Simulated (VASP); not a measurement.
# TaAl3 (P1) in VASP: single point with PBEsol

Aim: the single point of TaAl3 with PBEsol.

Program: VASP 6.6.1. These are calculated values, not measurements. Logs are shortened: lines on timing, memory, paths and dates and some standing lists are left out, and cuts for length are marked.

## 1. The cell of the first run

The typed cell holds 4 atoms: a = 5.118 Å, b = 5.164 Å, c = 5.138 Å, α = 135.98°, β = 135.75°, γ = 64.78°.

## 2. Single point, PBEsol

File INCAR:

```
PREC = Accurate ; ENCUT = 520
EDIFF = 1E-6 ; ISMEAR = 0
SIGMA = 0.1 ; LREAL = False
LASPH = True ; NELM = 100
ALGO = Normal ; ISIF = 2
LWAVE = False ; LCHARG = True
GGA = PS ; LELF = True
LVHAR = True ; NBANDS = 18
```

File KPOINTS:

```
regular mesh
0
Gamma
  6 6 6
```

File POSCAR:

```
TaAl3
1.0
   -1.9464960211      1.8710867567      4.3476280230
    1.9699354476     -2.0014550048      4.3335450320
    1.8906741120      1.9914157822     -4.3428695097
Ta Al
1 3
Direct
    0.4929525842      0.5266367934      0.0191282151
   -0.0123085595      0.0063799646     -0.0059576186
    0.7297406526      0.2571357467      0.4725770901
    0.2390254963      0.7581746292      0.4996105833
```

Potentials or basis: VASP PAW PBE potentials, release 64 (Ta_pv, Al).

On the command line:

```bash
$ cat potpaw_PBE.64/Ta_pv/POTCAR potpaw_PBE.64/Al/POTCAR > POTCAR
$ mpirun -np 1 vasp_std > vasp.out
```

OUTCAR:

```text
PREC = Accurate
   ENCUT = 520
   EDIFF = 1E-6
   ISMEAR = 0
   LREAL = False
   LASPH = True
   NELM = 100
   ISIF = 2
   GGA = PS

 ion  position               nearest neighbor table
   1  0.493  0.527  0.019-   2 2.64   2 2.71   2 2.78   2 2.80   3 2.83   4 2.87   4 2.87   3 2.89
                             3 2.89   4 2.92   4 2.96   3 3.02
   2  0.988  0.006  0.994-   1 2.64   1 2.71   1 2.78   1 2.80   3 2.84   3 2.88   4 2.89   4 2.89
                             3 2.89   4 2.90   4 2.94   3 3.01
   3  0.730  0.257  0.473-   4 2.63   4 2.73   4 2.78   4 2.78   1 2.83   2 2.84   2 2.88   1 2.89
                             1 2.89   2 2.89   2 3.01   1 3.02
   4  0.239  0.758  0.500-   3 2.63   3 2.73   3 2.78   3 2.78   1 2.87   1 2.87   2 2.89   2 2.89
                             2 2.90   1 2.92   2 2.94   1 2.96

  LATTYP: Found a triclinic cell.
 ALAT       =     3.8606338733
 B/A-ratio  =     1.4266416895
 C/A-ratio  =     3.6718560362
 COS(alpha) =     0.0024754397
 COS(beta)  =     0.6693357505
 COS(gamma) =     0.7129076768

  Lattice vectors:

 A1 = (  -3.8606095596,   0.0100392226,   0.0093244777)
 A2 = (  -3.9164314687,   3.8725417615,   0.0140829910)
 A3 = (  -9.5236888395,  -9.5659741667,  -4.3291716165)

Analysis of symmetry for initial positions (statically):
=====================================================================
 Subroutine PRICEL returns:
 Original cell was already a primitive cell.

 Routine SETGRP: Setting up the symmetry group for a
 triclinic supercell.

 Subroutine GETGRP returns: Found  1 space group operations
 (whereof  1 operations were pure point group operations)
 out of a pool of  2 trial point group operations.

The static configuration has the point symmetry C_1 .

Analysis of symmetry for dynamics (positions and initial velocities):
=====================================================================
 Subroutine PRICEL returns:
 Original cell was already a primitive cell.

 Routine SETGRP: Setting up the symmetry group for a
 triclinic supercell.

 Subroutine GETGRP returns: Found  1 space group operations
 (whereof  1 operations were pure point group operations)
 out of a pool of  2 trial point group operations.

The dynamic configuration has the point symmetry C_1 .

 Subroutine INISYM returns: Found  1 space group operations
 (whereof  1 operations are pure point group operations),
 and found     1 'primitive' translations

----------------------------------------------------------------------------------------

                                     Primitive cell

  volume of cell :      64.7243

  direct lattice vectors                    reciprocal lattice vectors
    -1.946496021  1.871086757  4.347628023     0.000960504  0.258766690  0.119075203
     1.969935448 -2.001455005  4.333545032     0.259312492  0.003606535  0.114545815
     1.890674112  1.991415782 -4.342869510     0.259717285  0.262649014  0.003243049

  length of vectors
     5.117780949  5.163921025  5.138180709     0.284850884  0.283507883  0.369388806

  position of ions in fractional coordinates (direct lattice)
     0.492952584  0.526636793  0.019128215
     0.987691441  0.006379965  0.994042381
     0.729740653  0.257135747  0.472577090
     0.239025496  0.758174629  0.499610583

  ion indices of the primitive-cell ions
   primitive index   ion index
                 1           1
                 2           2
                 3           3
                 4           4

----------------------------------------------------------------------------------------

 KPOINTS: regular mesh

Automatic generation of k-mesh.
 Grid dimensions read from file:
 generate k-points for:    6    6    6

 Generating k-lattice:

  Cartesian coordinates                     Fractional coordinates (reciprocal lattice)
     0.000160084  0.043127782  0.019845867     0.166666667 -0.000000000  0.000000000
     0.043218749  0.000601089  0.019090969     0.000000000  0.166666667  0.000000000
     0.043286214  0.043774836  0.000540508     0.000000000 -0.000000000  0.166666667

  Length of vectors
     0.047475147  0.047251314  0.061564801

  Shift w.r.t. Gamma in fractional coordinates (k-lattice)
     0.000000000  0.000000000  0.000000000

 Subroutine IBZKPT returns following result:
 ===========================================

 Found    112 irreducible k-points:

 Following reciprocal coordinates:
            Coordinates               Weight
  0.000000  0.000000  0.000000      1.000000
  0.166667  0.000000  0.000000      2.000000
  0.333333  0.000000 -0.000000      2.000000
  0.500000  0.000000 -0.000000      1.000000
 -0.000000  0.166667  0.000000      2.000000
  0.166667  0.166667  0.000000      2.000000
[... 16 lines left out ...]
  0.333333  0.000000  0.166667      2.000000
  0.500000  0.000000  0.166667      2.000000
 [... further k-points ...]
   k-points           NKPTS =    112   k-points in BZ     NKDIM =    112   number of bands    NBANDS=     18
   number of dos      NEDOS =    301   number of ions     NIONS =      4
   total plane-waves  NPLWV =  64000
   dimension x,y,z NGX =    40 NGY =   40 NGZ =   40
   dimension x,y,z NGXF=    80 NGYF=   80 NGZF=   80
   ions per type =               1   3
   NGX,Y,Z   is equivalent  to a cutoff of  12.99, 12.88, 12.94 a.u.
   NGXF,Y,Z  is equivalent  to a cutoff of  25.99, 25.75, 25.88 a.u.
 SYSTEM =  unknown system
   PREC   = accura    normal or accurate (medium, high low for compatibility)
   ISTART =      0    job   : 0-new  1-cont  2-samecut
   ICHARG =      2    charge: 1-file 2-atom 10-const
   ISPIN  =      1    spin polarized calculation?
   LNONCOLLINEAR =      F non collinear calculations
   LSORBIT =      F    spin-orbit coupling
   LASPH  =      T    aspherical Exc in radial PAW
   ENCUT  =  520.0 eV  38.22 Ry    6.18 a.u.   9.52  9.60  9.55*2*pi/ulx,y,z
   NELM   =    100;   NELMIN=  2; NELMDL= -5     # of ELM steps
   EDIFF  = 0.1E-05   stopping-criterion for ELM
   LREAL  =      F    real-space projection
   EDIFFG = 0.1E-04   stopping-criterion for IOM
   NSW    =      0    number of steps for IOM
   IBRION =     -1    ionic relax: 0-MD 1-quasi-New 2-CG
   NFREE  =      0    steps in history (QN), initial steepest desc. (CG)
   ISIF   =      2    stress and relaxation
   ISYM   =      2    0-nonsym 1-usesym 2-fastsym
   POTIM  = 0.5000    time-step for ionic-motion
   TEBEG  =    0.0;   TEEND  =   0.0 temperature during run
   PSTRESS=    0.0 pullay stress
   NELECT =      20.0000    total number of electrons
   NUPDOWN=      -1.0000    fix difference up-down
   EMIN   =  10.00;   EMAX   =-10.00  energy-range for DOS
   EFERMI =   0.00;   METHOD = LEGACY
   ISMEAR =     0;   SIGMA  =   0.10  broadening in eV -4-tet -1-fermi 0-gaus
   EFERMI_NEDOS =   21; number of points for ismear=-14 and -15
   IALGO  =     38    algorithm
   IMIX   =      4    mixing-type and parameters
     AMIX     =   0.40;   BMIX     =  1.00
     AMIX_MAG =   1.60;   BMIX_MAG =  1.00
  volume/ion in A,a.u.               =      16.18       109.20
  Fermi-wavevector in a.u.,A,eV,Ry     =   1.106783  2.091516 16.666701  1.224968
  Thomas-Fermi vector in A             =   2.243288
   LORBIT       =      0    0 simple, 1 ext, 2 COOP (PROOUT), +10 PAW based schemes
   GGA     = PS    functional components
   LHFCALC =     F    Hartree Fock is set to
   AEXX    =    0.0000 exact exchange contribution
   IVDW    =     0    specifies the selected vdW correction
   LEPSILON=     F    determine dielectric tensor
   LRPA    =     F    only Hartree local field effects (RPA)
 non-spin polarized calculation
 Gauss-broadening in eV      SIGMA  =   0.10
  energy-cutoff  :      520.00
  volume of cell :       64.72
 maximum number of plane-waves:      1756
 NGX is ok and might be reduce to    40
   NGX = 19   NGY = 19   NGZ = 19

 number of electron      20.0000000 magnetization

 Free energy of the ion-electron system (eV)
  ---------------------------------------------------
  ext. energy  EPLUGINS =         0.00000000
  ---------------------------------------------------
  free energy    TOTEN  =       -25.96988154 eV

  energy without entropy =      -25.96700786  energy(sigma->0) =      -25.96844470

 E-fermi :   7.7944     XC(G=0): -11.0903

 val. band max:        7.7641346360   @ k =   0.3333  -0.3333   0.3333
 cond. band min:       7.8034861362   @ k =  -0.3333   0.3333  -0.0000
 fundamental gap:      0.0393515002
 Fermi energy:         7.7944015912

 k-point     1 :       0.0000    0.0000    0.0000
  band No.  band energies     occupation
      1     -26.6006      2.00000
      2     -26.5779      2.00000
      3     -26.3993      2.00000
      4      -3.0429      2.00000
      5       3.6610      2.00000
      6       4.6898      2.00000
[... 10 lines left out ...]
     17      12.6031      0.00000
     18      13.5811      0.00000

 k-point     2 :       0.1667    0.0000    0.0000
  band No.  band energies     occupation
      1     -26.6101      2.00000
      2     -26.5789      2.00000
      3     -26.3989      2.00000
      4      -2.6674      2.00000
      5       3.1419      2.00000
      6       4.3293      2.00000
[... 10 lines left out ...]
     17      13.0576      0.00000
     18      14.3877      0.00000

 k-point     3 :       0.3333    0.0000   -0.0000
  band No.  band energies     occupation
      1     -26.6313      2.00000
      2     -26.5788      2.00000
      3     -26.3979      2.00000
      4      -1.5892      2.00000
      5       1.8763      2.00000
      6       3.3541      2.00000
[... 10 lines left out ...]
     17      13.3122      0.00000
     18      13.5682      0.00000

 k-point     4 :       0.5000    0.0000   -0.0000
  band No.  band energies     occupation
      1     -26.6422      2.00000
      2     -26.5784      2.00000
      3     -26.3974      2.00000
      4      -0.0905      2.00000
      5       0.1887      2.00000
      6       3.0047      2.00000
[... 375 lines left out ...]
      4      -1.4574      2.00000
      5       2.3763      2.00000
      6       3.8820      2.00000
[... 10 lines left out ...]
     17      13.6395      0.00000
     18      14.2931      0.00000

 k-point    23 :       0.3333    0.0000    0.1667
  band No.  band energies     occupation
      1     -26.6411      2.00000
      2     -26.5885      2.00000
      3     -26.3963      2.00000
      4       0.0598      2.00000
      5       0.5930      2.00000
      6       2.9364      2.00000
[... 10 lines left out ...]
     17      13.8449      0.00000
     18      14.5777      0.00000

 k-point    24 :       0.5000    0.0000    0.1667
  band No.  band energies     occupation
      1     -26.6308      2.00000
      2     -26.5886      2.00000
      3     -26.3974      2.00000
      4      -1.0500      2.00000
      5       1.7330      2.00000
      6       2.9337      2.00000
[... 10 lines left out ...]
     17      13.7798      0.00000
     18      14.8327      0.00000

 [... further k-points ...]
[... 5 lines left out ...]
  --------------------------------------------------------------------------------------
  -------------------------------------------------------------------------------------
  Total       -1.1859060     -1.3456236     -2.4643966      0.9908465      0.6627613     -0.1497093
  in kB      -29.3557686    -33.3093994    -61.0033651     24.5272909     16.4059105     -3.7058846
  external PRESSURE =     -41.2228444 kB  Pullay stress =       0.0000000 kB

 VOLUME and BASIS-vectors are now :
 -----------------------------------------------------------------------------
  energy-cutoff  :      520.00
  volume of cell :       64.72
      direct lattice vectors                 reciprocal lattice vectors
    -1.946496021  1.871086757  4.347628023     0.000960504  0.258766690  0.119075203
     1.969935448 -2.001455005  4.333545032     0.259312492  0.003606535  0.114545815
     1.890674112  1.991415782 -4.342869510     0.259717285  0.262649014  0.003243049

 POSITION                                       TOTAL-FORCE (eV/Angst)
 -----------------------------------------------------------------------------------
      0.11408     -0.09359      4.34231        -0.923112     -0.412305      0.182041
     -0.03056      3.81484      0.00477         0.574886      0.169521      0.085243
     -0.02041      1.79186      2.23461         0.409981      0.580898     -0.371201
      1.97289     -0.07528      2.15503        -0.061755     -0.338114      0.103916
 -----------------------------------------------------------------------------------
    total drift:                                0.000005      0.000035      0.000036

  FREE ENERGIE OF THE ION-ELECTRON SYSTEM (eV)
  ---------------------------------------------------
  free  energy   TOTEN  =       -25.9698815420 eV

  energy  without entropy=      -25.9670078613  energy(sigma->0) =      -25.96844470
```

Run time: 3.6 min. Hardware: 1 thread of Intel Xeon Platinum 8259CL at 2.50GHz (Skylake/Cascade Lake), shared host; peak memory 0.31 GiB.

Results:

* Free energy: -25.9699 eV
* Pressure: -4.1 GPa
* Largest force: 1.027 eV/Å
* Band gap on the k mesh: zero (bands 10 and 11 overlap by 0.30 eV)

Forces in eV/Å, atoms in the order of the input:
```
Ta  -0.923 -0.412  0.182
Al   0.575  0.170  0.085
Al   0.410  0.581 -0.371
Al  -0.062 -0.338  0.104
```

Caveat: the k points lie up to 0.39 Å⁻¹ apart, too coarse for converged energies and pressures of a metal; the PAW data sets were made with another functional, which shifts forces and pressure a little; spin-orbit coupling is left out, which moves the levels of the heavy elements.
